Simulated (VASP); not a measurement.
# Nb2Ru (Fmmm) in VASP: single point with PBEsol

Aim: the single point of Nb2Ru with PBEsol.

Everything below comes from runs of VASP 6.6.1. Logs are shortened: lines on timing, memory, paths and dates and some standing lists are left out, and cuts for length are marked.

### 1 The cell of the first run

It takes space group Fmmm (No. 69, orthorhombic). The conventional cell has a = 3.716 Å, b = 4.385 Å, c = 13.363 Å, α = 90.00°, β = 90.00°, γ = 90.00°. Within 3.8 Å of Nb (site symmetry mm2) lie 4 Ru at 2.86 to 3.08 Å and 10 Nb at 2.87 to 3.72 Å. Ru (site symmetry mmm) has 8 Nb at 2.86 to 3.08 Å and 6 Ru at 2.87 to 3.72 Å within 3.8 Å.

### 2 Single point, PBEsol (Pd replaced by Ru, lengths x 1.009, strained)

Contents of INCAR:

```
SYSTEM = Nb2Ru
PREC     = Accurate       ! precision mode
ENCUT    = 500            ! plane-wave cutoff, eV
EDIFF    = 1E-6           ! SCF threshold, eV
ISMEAR   = 0              ! smearing method
SIGMA    = 0.1            ! smearing width, eV
LREAL    = .False.        ! projectors in reciprocal space
LASPH    = .True.         ! aspherical terms in the spheres
NELM     = 120            ! most SCF steps
ALGO     = Normal         ! electronic algorithm
ISIF     = 2              ! what is computed and relaxed
LWAVE    = .False.        ! write WAVECAR
LCHARG   = .False.        ! write CHGCAR
GGA      = PS             ! functional
NBANDS   = 27             ! bands
GGA_COMPAT= .False.
```

Contents of KPOINTS:

```
regular mesh
0
Gamma
  6 6 6
  0 0 0
```

Contents of POSCAR:

```
Nb2Ru
1.0
    0.0000000000      2.1925406690      6.6816225164
    1.8581021001      0.0000000000      6.6816225164
    1.8581021001      2.1925406690      0.0000000000
Nb Ru
2 1
Direct
    0.3376734200      0.3376734200      0.6623265800
    0.6623265800      0.6623265800      0.3376734200
    0.0000000000      0.0000000000      0.0000000000
```

Potentials or basis: VASP PAW PBE potentials, release 64 (Nb_sv, Ru_pv).

Run with:

```console
cat potpaw_PBE.64/Nb_sv/POTCAR potpaw_PBE.64/Ru_pv/POTCAR > POTCAR
mpirun -np 1 vasp_std > vasp.out
```

OUTCAR:

```text
SYSTEM = Nb2Ru
   PREC = Accurate
   ENCUT = 500
   EDIFF = 1E-6
   ISMEAR = 0
   LREAL = .False.
   LASPH = .True.
   NELM = 120
   ISIF = 2
   GGA = PS

 ion  position               nearest neighbor table
   1  0.338  0.338  0.662-   3 2.86   3 2.86   2 2.99   2 2.99   3 3.08   3 3.08
   2  0.662  0.662  0.338-   3 2.86   3 2.86   1 2.99   1 2.99   3 3.08   3 3.08
   3  0.000  0.000  0.000-   2 2.86   2 2.86   1 2.86   1 2.86   1 3.08   2 3.08   2 3.08   1 3.08

  LATTYP: Found a face centered orthorhombic cell.
 ALAT       =     3.7162042002
 B/A-ratio  =     1.1799893391
 C/A-ratio  =     3.5959393814

  Lattice vectors:

 A1 = (   0.0000000000,   2.1925406690,   6.6816225164)
 A2 = (   1.8581021001,   0.0000000000,   6.6816225164)
 A3 = (   1.8581021001,   2.1925406690,   0.0000000000)

Analysis of symmetry for initial positions (statically):
=====================================================================
 Subroutine PRICEL returns:
 Original cell was already a primitive cell.

 Routine SETGRP: Setting up the symmetry group for a
 face centered orthorhombic supercell.

 Subroutine GETGRP returns: Found  8 space group operations
 (whereof  8 operations were pure point group operations)
 out of a pool of  8 trial point group operations.

The static configuration has the point symmetry D_2h.

Analysis of symmetry for dynamics (positions and initial velocities):
=====================================================================
 Subroutine PRICEL returns:
 Original cell was already a primitive cell.

 Routine SETGRP: Setting up the symmetry group for a
 face centered orthorhombic supercell.

 Subroutine GETGRP returns: Found  8 space group operations
 (whereof  8 operations were pure point group operations)
 out of a pool of  8 trial point group operations.

The dynamic configuration has the point symmetry D_2h.

 Subroutine INISYM returns: Found  8 space group operations
 (whereof  8 operations are pure point group operations),
 and found     1 'primitive' translations

----------------------------------------------------------------------------------------

                                     Primitive cell

  volume of cell :      54.4414

  direct lattice vectors                    reciprocal lattice vectors
     0.000000000  2.192540669  6.681622516    -0.269091779  0.228045941  0.074832123
[... 79 lines left out ...]
   PREC   = accura    normal or accurate (medium, high low for compatibility)
   ISTART =      0    job   : 0-new  1-cont  2-samecut
   ICHARG =      2    charge: 1-file 2-atom 10-const
   ISPIN  =      1    spin polarized calculation?
   LNONCOLLINEAR =      F non collinear calculations
   LSORBIT =      F    spin-orbit coupling
   LASPH  =      T    aspherical Exc in radial PAW
   ENCUT  =  500.0 eV  36.75 Ry    6.06 a.u.  12.82 12.64  5.24*2*pi/ulx,y,z
   NELM   =    120;   NELMIN=  2; NELMDL= -5     # of ELM steps
   EDIFF  = 0.1E-05   stopping-criterion for ELM
   LREAL  =      F    real-space projection
   EDIFFG = 0.1E-04   stopping-criterion for IOM
   NSW    =      0    number of steps for IOM
   IBRION =     -1    ionic relax: 0-MD 1-quasi-New 2-CG
   NFREE  =      0    steps in history (QN), initial steepest desc. (CG)
   ISIF   =      2    stress and relaxation
   ISYM   =      2    0-nonsym 1-usesym 2-fastsym
   POTIM  = 0.5000    time-step for ionic-motion
   TEBEG  =    0.0;   TEEND  =   0.0 temperature during run
   PSTRESS=    0.0 pullay stress
   NELECT =      40.0000    total number of electrons
   NUPDOWN=      -1.0000    fix difference up-down
   EMIN   =  10.00;   EMAX   =-10.00  energy-range for DOS
   EFERMI =   0.00;   METHOD = LEGACY
   ISMEAR =     0;   SIGMA  =   0.10  broadening in eV -4-tet -1-fermi 0-gaus
   EFERMI_NEDOS =   21; number of points for ismear=-14 and -15
   IALGO  =     38    algorithm
   IMIX   =      4    mixing-type and parameters
     AMIX     =   0.40;   BMIX     =  1.00
     AMIX_MAG =   1.60;   BMIX_MAG =  1.00
  volume/ion in A,a.u.               =      18.15       122.46
  Fermi-wavevector in a.u.,A,eV,Ry     =   1.477242  2.791583 29.691248  2.182245
  Thomas-Fermi vector in A             =   2.591670
   LORBIT       =      0    0 simple, 1 ext, 2 COOP (PROOUT), +10 PAW based schemes
   GGA     = PS    functional components
   LHFCALC =     F    Hartree Fock is set to
   AEXX    =    0.0000 exact exchange contribution
   IVDW    =     0    specifies the selected vdW correction
   LEPSILON=     F    determine dielectric tensor
   LRPA    =     F    only Hartree local field effects (RPA)
 non-spin polarized calculation
 Gauss-broadening in eV      SIGMA  =   0.10
  energy-cutoff  :      500.00
  volume of cell :       54.44
 maximum number of plane-waves:      1392
 NGX is ok and might be reduce to    54
   NGX = 25   NGY = 25   NGZ = 11

 number of electron      40.0000000 magnetization

 Free energy of the ion-electron system (eV)
  ---------------------------------------------------
  ext. energy  EPLUGINS =         0.00000000
  ---------------------------------------------------
  free energy    TOTEN  =       -31.54146970 eV

  energy without entropy =      -31.52051953  energy(sigma->0) =      -31.53099462

 E-fermi :  10.1523     XC(G=0): -12.5858

 val. band max:       10.1513781683   @ k =  -0.3333   0.3333   0.1667
 cond. band min:      10.1560291277   @ k =   0.5000   0.0000   0.3333
 fundamental gap:      0.0046509594
 Fermi energy:        10.1523025917

 k-point     1 :       0.0000    0.0000    0.0000
  band No.  band energies     occupation
      1     -44.5100      2.00000
      2     -44.4224      2.00000
      3     -32.1199      2.00000
      4     -31.9775      2.00000
      5     -31.8692      2.00000
      6     -20.7969      2.00000
[... 709 lines left out ...]
     26      12.9444      0.00000
     27      13.8395      0.00000

 [... further k-points ...]
[... 5 lines left out ...]
  --------------------------------------------------------------------------------------
  -------------------------------------------------------------------------------------
  Total       -8.3234631     -3.9413651     -8.2168509     -0.0000000      0.0000000      0.0000000
  in kB     -244.9545309   -115.9920120   -241.8169983     -0.0000000      0.0000000      0.0000000
  external PRESSURE =    -200.9211804 kB  Pullay stress =       0.0000000 kB

 VOLUME and BASIS-vectors are now :
 -----------------------------------------------------------------------------
  energy-cutoff  :      500.00
  volume of cell :       54.44
      direct lattice vectors                 reciprocal lattice vectors
     0.000000000  2.192540669  6.681622516    -0.269091779  0.228045941  0.074832123
     1.858102100  0.000000000  6.681622516     0.269091779 -0.228045941  0.074832123
     1.858102100  2.192540669  0.000000000     0.269091779  0.228045941 -0.074832123

 POSITION                                       TOTAL-FORCE (eV/Angst)
 -----------------------------------------------------------------------------------
      1.85810      2.19254      4.51241         0.000000      0.000000      0.952600
      1.85810      2.19254      8.85083         0.000000      0.000000     -0.952600
      0.00000      0.00000      0.00000         0.000000      0.000000     -0.000000
 -----------------------------------------------------------------------------------
    total drift:                               -0.000000     -0.000000      0.000000

  FREE ENERGIE OF THE ION-ELECTRON SYSTEM (eV)
  ---------------------------------------------------
  free  energy   TOTEN  =       -31.5414697033 eV

  energy  without entropy=      -31.5205195350  energy(sigma->0) =      -31.53099462
```

stdout:

```text
POSCAR found type information on POSCAR NbRu
 POSCAR found :  2 types and       3 ions
 scaLAPACK will be used
 -----------------------------------------------------------------------------
|                                                                             |
|                                                                             |
|     You enforced a specific xc type in the INCAR file but a different       |
|     I HOPE YOU KNOW WHAT YOU ARE DOING!                                     |
|                                                                             |
 -----------------------------------------------------------------------------

 LDA part: xc-table for (Slater+PW92), standard interpolation
 POSCAR, INCAR and KPOINTS ok, starting setup
 FFT: planning ... GRIDC
 FFT: planning ... GRID_SOFT
 FFT: planning ... GRID
 WAVECAR not read
 entering main loop
```

Run time: 4 min. Hardware: 1 thread of Intel Xeon (Emerald Rapids), shared host; peak memory 0.27 GiB.

Results:

```yaml
Free_energy: -31.5415 eV
Pressure: -20.1 GPa
Largest_force: 0.953 eV/Å
Band_gap_on_the_k_mesh: zero (bands 20 and 21 overlap by 1.86 eV)
```

Forces in eV/Å, atoms in the order of the input:
```
Nb   0.000  0.000  0.953
Nb   0.000  0.000 -0.953
Ru   0.000  0.000  0.000
```

Stress tensor (GPa, compression positive):
```
-24.50   0.00   0.00
  0.00 -11.60   0.00
  0.00   0.00 -24.18
```

Caveat: the k points lie up to 0.38 Å⁻¹ apart, too coarse for converged energies and pressures of a metal; the cell differs from its parent crystal (Pd replaced by Ru, lengths x 1.009, strained); the PAW data sets were made with another functional, which shifts forces and pressure a little.
